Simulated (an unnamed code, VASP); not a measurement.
SnCl2 in VASP and in the unnamed code

```xyz
12
Lattice="7.7930 0.0000 0.0000 0.0000 4.4300 0.0000 0.0000 0.0000 9.2070" Properties=species:S:1:pos:R:3 pbc="T T T"
Sn    1.8002    1.1075    8.5257
Sn    5.9928    3.3225    0.6813
Sn    5.6967    1.1075    5.2848
Sn    2.0963    3.3225    3.9222
Cl    0.1714    1.1075    1.4271
Cl    7.6216    3.3225    7.7799
Cl    4.0679    1.1075    3.1764
Cl    3.7251    3.3225    6.0306
Cl    5.0187    1.1075    8.5165
Cl    2.7743    3.3225    0.6905
Cl    1.1222    1.1075    5.2940
Cl    6.6708    3.3225    3.9130
```

Alike in both runs: task electric field gradients; functional PBEsol; k mesh 4 × 6 × 3; occupations fermi-dirac, width 0.02 eV; no spin polarisation.

```csv
,VASP,unnamed code
version,VASP 6.6.1,unnamed code
potentials or method,"VASP PAW PBE potentials, release 64 (Sn_d, Cl)","plane-wave PAW, scalar-relativistic"
plane-wave cutoff (eV),520,420
valence electrons in the cell,112,112
```

The unnamed code gave:

| Item | Value |
| --- | --- |
| gap on the k mesh at the Fermi level (eV) | 2.95 |
| pressure (GPa) | -1.4 |
| traceless stress, the component that is largest in VASP (GPa) | 0.36 |
| rms of the force components (eV/Å) | 0.065 |
| size of Vzz on the site where it differs most (V/Å²) | 66.4 |

Question: Which values does VASP return?

Answer: gap on the k mesh at the Fermi level (eV): 2.94; pressure (GPa): -1.4; traceless stress, the component that is largest in VASP (GPa): 0.36; rms of the force components (eV/Å): 0.062; size of Vzz on the site where it differs most (V/Å²): 63.1.

VASP's potentials were made for PBE, not for PBEsol. Atom by atom the forces differ by 0.003 eV/Å (rms over components). The functional is the same, so the differences come from potentials, cutoffs and numerics.

Run times:

|  | VASP | unnamed code |
| --- | --- | --- |
| wall time | not given | 41 s |
| run on | 1 core | 2 threads |
| processor | Intel Xeon 6975P-C (Granite Rapids) | Arm Neoverse N1 |
| launch command | `mpirun -np 1 vasp_std > vasp.out` | `dft run input.yaml --threads 2 --pin off --max-ram 5120MiB --backend cpu --events-out ev --progress --plain --runs-dir out` |

Each time is that of a single run on a shared host, so it is rough. A run may also have computed things that aren't shown. The unnamed code was a development build.
